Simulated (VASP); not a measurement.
# Lattice of CrB2 across functionals and dispersion corrections, part 2 of 2

How close do the usual functionals, with and without dispersion, come to the cell of CrB2? The start is a cell from a database of measured crystal structures.

VASP 6.6.1, plane waves and PAW; the level of theory is named at each step.

So far. Step 9 (Relaxation with r2SCAN): It ends at 7.882 Å³/atom, +0.8 % from the start, with 0.03 GPa left. The conventional cell has a = 3.011 and c = 3.013 Å. The largest moment is 2.33 μB. Step 10 (Relaxation with r2SCAN + rVV10): It ends at 7.840 Å³/atom, +0.3 % from the start, with 0.00 GPa left. The conventional cell has a = 3.008 and c = 3.002 Å. The largest moment is 2.30 μB. Against plain r2SCAN, the dispersion term moves a by -0.1 % and c by -0.4 %.

### 11. Relaxation with optB88-vdW

This step: optB88-vdW, spin-polarised from an antiferromagnetic start; plane waves and PAW (Cr_pv, B) (VASP 6.6.1).

optB88-vdW pairs nonlocal correlation with a B88-type exchange refitted to the binding of molecular dimers.

The input, INCAR:

```
SYSTEM = CrB2
PREC = Accurate
ENCUT = 520
EDIFF = 1E-06
NELM = 100
ISMEAR = -1
SIGMA = 0.05
LREAL = .FALSE.
ALGO = Normal
GGA = BO
AGGAC = 0
LUSE_VDW = .TRUE.
PARAM1 = 0.1833333333
PARAM2 = 0.22
LASPH = .TRUE.
NBANDS = 27
ISPIN = 2
MAGMOM = 2.76 -2.76 0 0 0 0
LMAXMIX = 4
LORBIT = 11
LWAVE = .FALSE.
LCHARG = .FALSE.
KPAR = 8
IBRION = 2
NSW = 60
ISIF = 3
EDIFFG = -0.01
```

The input, POSCAR:

```
CrB2
1.0
    2.9700000000      0.0000000000      0.0000000000
   -1.4850000000      2.5720954492      0.0000000000
    0.0000000000      0.0000000000      6.1400000000
Cr B
2 4
Direct
    0.0000000000      0.0000000000      0.0000000000
    0.0000000000      0.0000000000      0.5000000000
    0.3333333333      0.6666666667      0.2500000000
    0.3333333333      0.6666666667      0.7500000000
    0.6666666667      0.3333333333      0.2500000000
    0.6666666667      0.3333333333      0.7500000000
```

The input, KPOINTS:

```
Automatic mesh
0
Gamma
10 10 5
0 0 0
```

PAW data sets: Cr_pv and B (PBE family, release 64).

Run with:

```console
mpirun -np 8 vasp_std
```

The job ended after 3.9 min (8 MPI ranks of AMD EPYC 7R43, shared host; peak memory 3.3 GiB; 31 min of CPU time).

Spin moment in the PAW sphere by atom:

```
atom  spin moment in the PAW sphere (μB)
 Cr1                                1.34
 Cr2                               -1.34
  B3                                0.00
  B4                                0.00
  B5                                0.00
  B6                                0.00
```

It ends at 7.658 Å³/atom, -2.0 % from the start, with -0.02 GPa left. The conventional cell has a = 2.995 and c = 2.957 Å. The largest moment is 1.34 μB.

### 12. Relaxation with SCAN

This step: SCAN, spin-polarised from an antiferromagnetic start; plane waves and PAW (Cr_pv, B) (VASP 6.6.1).

SCAN adds the kinetic-energy density; it is numerically more delicate than r2SCAN.

Changes to INCAR since step 11:

```diff
@@ -9,7 +9,3 @@
 ALGO = Normal
-GGA = BO
-AGGAC = 0
-LUSE_VDW = .TRUE.
-PARAM1 = 0.1833333333
-PARAM2 = 0.22
+METAGGA = SCAN
 LASPH = .TRUE.
```

POSCAR is that of step 11.

KPOINTS is that of step 11.

Run with:

```console
mpirun -np 8 vasp_std
```

Run time: 7.4 min. Hardware: 8 MPI ranks; peak memory 1.9 GiB.

It ends at 7.850 Å³/atom, +0.4 % from the start, with -0.06 GPa left. The conventional cell has a = 3.007 and c = 3.007 Å. The largest moment is 2.35 μB.

### 13. Relaxation with BLYP + D3(BJ)

This step: BLYP with D3(BJ), spin-polarised from an antiferromagnetic start; plane waves and PAW (Cr_pv, B) (VASP 6.6.1).

BLYP comes from molecular chemistry and underbinds dense solids. A dispersion term adds the long-range attraction that semilocal functionals lack. D3 with Becke-Johnson damping keeps a finite attraction at short range.

Changes to INCAR since step 12:

```diff
@@ -9,4 +9,12 @@
 ALGO = Normal
-METAGGA = SCAN
-LASPH = .TRUE.
+GGA = B5
+ALDAX = 1
+AGGAX = 1
+AGGAC = 1
+ALDAC = 0
+IVDW = 12
+VDW_S6 = 1
+VDW_S8 = 2.6996
+VDW_A1 = 0.4298
+VDW_A2 = 4.2359
 NBANDS = 27
@@ -14,2 +22,3 @@
 MAGMOM = 2.76 -2.76 0 0 0 0
+LASPH = .TRUE.
 LMAXMIX = 4
```

POSCAR is that of step 12.

KPOINTS is that of step 12.

Run with:

```console
mpirun -np 8 vasp_std
```

Elapsed: 3.4 min, on 8 MPI ranks; peak memory 2 GiB.

Dispersion corrections of this kind ignore metallic screening and tend to overbind metals.

It ends at 7.434 Å³/atom, -4.9 % from the start, with -0.02 GPa left. The conventional cell has a = 2.961 and c = 2.938 Å. The largest moment is 1.27 μB.

### 14. Starting orbitals for the hybrid

This step: LDA, spin-polarised from an antiferromagnetic start; plane waves and PAW (Cr_pv, B) (VASP 6.6.1).

A hybrid converges badly from random orbitals, so a cheap semilocal run writes a WAVECAR on the same mesh first.

The input, INCAR:

```
SYSTEM = CrB2
PREC = Accurate
ENCUT = 520
EDIFF = 1E-05
NELM = 100
ISMEAR = -1
SIGMA = 0.05
LREAL = .FALSE.
ALGO = Normal
GGA = CA
NBANDS = 27
ISPIN = 2
MAGMOM = 2.76 -2.76 0 0 0 0
LASPH = .TRUE.
LMAXMIX = 4
LORBIT = 11
LWAVE = .TRUE.
LCHARG = .FALSE.
KPAR = 8
```

POSCAR is that of step 13.

The input, KPOINTS:

```
Automatic mesh
0
Gamma
5 5 3
0 0 0
```

Run with:

```console
mpirun -np 8 vasp_std
```

The job ended after 9.8 s (8 MPI ranks; peak memory 1.2 GiB).

The k-mesh is coarse for a metal. At this level the cell is under a tension of 20.3 GPa, so at these settings it is away from equilibrium.

Numbers from this step:

| Property | Result |
| --- | --- |
| SCF cycles | 14 |
| irreducible k-points | 10 |
| free energy (TOTEN) | -52.6497 eV |
| energy at zero smearing | -52.6273 eV |
| Fermi energy | 10.16 eV |
| pressure | -20.25 GPa |

Spin moment in the PAW sphere by atom:

```
atom  spin moment in the PAW sphere (μB)
 Cr1                               0.431
 Cr2                              -0.431
  B3                               0.000
  B4                               0.000
  B5                               0.000
  B6                               0.000
```

### 15. Relaxation with HSE06

This step: HSE06, spin-polarised from an antiferromagnetic start; plane waves and PAW (Cr_pv, B) (VASP 6.6.1).

HSE06 mixes in a quarter of exact exchange at short range, at far higher cost; in semiconductors this cures much of the gap error, while metals seldom gain.

The input, INCAR:

```
SYSTEM = CrB2
PREC = Accurate
ENCUT = 520
EDIFF = 1E-06
NELM = 100
ISMEAR = -1
SIGMA = 0.05
LREAL = .FALSE.
ALGO = Normal
LHFCALC = .TRUE.
AEXX = 0.25
GGA = PE
HFSCREEN = 0.2
LASPH = .TRUE.
NBANDS = 27
ISPIN = 2
MAGMOM = 2.76 -2.76 0 0 0 0
LMAXMIX = 4
PRECFOCK = Fast
LORBIT = 11
LWAVE = .FALSE.
LCHARG = .FALSE.
KPAR = 8
IBRION = 2
NSW = 60
ISIF = 3
EDIFFG = -0.01
```

POSCAR is that of step 14.

KPOINTS is that of step 14.

The run starts from files that an earlier step left in the folder.

Run with:

```console
mpirun -np 8 vasp_std
```

Run time: 49 min. Hardware: 8 MPI ranks.

The run was stopped at its time limit, by a STOPCAR file.

By then 2 ionic steps had been finished.

More ranks or a longer limit would be the way on, or going on from the last geometry.

### 16. The cells as a table

This step: relaxed cells at several levels; plane waves and PAW (VASP 6.6.1).

This step runs nothing: it gathers the runs above.

Lengths are those of the conventional cell; cost is the wall time of each run, as given at its step, times its ranks, without the set-up around it. Results by level, by row:

```
         level  volume (Å³/atom)  change from the start (%)  a (Å)  c (Å)  largest site moment (μB)  cost (core minutes)
           LDA              7.18                       -8.2  2.954   2.85                     0.003                 16.1
        PBEsol               7.4                       -5.3  2.986  2.878                     1.112                 18.5
        r2SCAN              7.88                        0.8  3.011  3.013                     2.325                   58
r2SCAN + rVV10              7.84                        0.3  3.008  3.002                       2.3                 61.2
    optB88-vdW              7.66                         -2  2.995  2.957                     1.341                 31.1
          SCAN              7.85                        0.4  3.007  3.007                     2.349                 59.5
 BLYP + D3(BJ)              7.43                       -4.9  2.961  2.938                      1.27                 26.9
```

### 17. Results

```
volume, LDA            : 7.178 Å³/atom
volume, PBEsol         : 7.405 Å³/atom
volume, r2SCAN         : 7.882 Å³/atom
volume, r2SCAN + rVV10 : 7.840 Å³/atom
volume, optB88-vdW     : 7.658 Å³/atom
volume, SCAN           : 7.850 Å³/atom
volume, BLYP + D3(BJ)  : 7.434 Å³/atom
```

In words: For CrB2 the levels give volumes between 7.178 Å³/atom (LDA) and 7.882 Å³/atom (r2SCAN), a spread of 9.8 %, while the cost of the finished runs spans a factor of 3.8. Against the volume of the start, a cell from experiment, r2SCAN + rVV10 comes nearest (+0.3 %) and LDA lies farthest (-8.2 %); thermal expansion is in that cell alone. Within 2 % of it: r2SCAN, r2SCAN + rVV10 and SCAN. The costs hold the number of ionic steps as well as the price of the functional. SCAN-type functionals tend to overstate the moments of itinerant magnets. Against the listed lengths the levels give a from -0.5 % to +1.4 % and c from -7.2 % to -1.9 %. LDA ended without moments and the others with them, so the comparison mixes magnetic states. Adding rVV10 to r2SCAN changes the volume by -0.5 % (a by -0.1 % and c by -0.4 %). Pairwise corrections of the D and TS kind ignore the screening in a metal, so they may overbind here. Within 0.02 Å all end in space group P6/mmm; the runs can't lower the symmetry of the start. Only a few collinear orders were tried, on the cell as listed. Not obtained: HSE06, because the run hit its time limit. The largest site moment differs between levels, from 0.00 μB (LDA) to 2.35 μB (SCAN); larger moments and larger volumes go together in magnets, so the two can't be judged apart. Each is a single relaxation on the plane waves of the start cell, so larger changes of volume carry a basis-set error that was not tested here. Zero-point and thermal expansion are not included.

[Lines on the potential files, build, host, timing and source positions are cut from VASP's logs without a mark.]

[Logs are printed without paths, hosts, clocks, repeated set-up lines and the standing remarks that a program may print on its own settings, such as how far it seeks lower states.]

[Hosts, paths, dates, database ids (printed as entryN), source tags and the programs' standing remarks are cut or masked in the printed files.]

[A measured line is paired with the nearest computed mode of its activity, which favours agreement.]

[In band tables of VASP the shares of atoms and orbitals are scaled to a sum of 1 inside the atoms' spheres.]
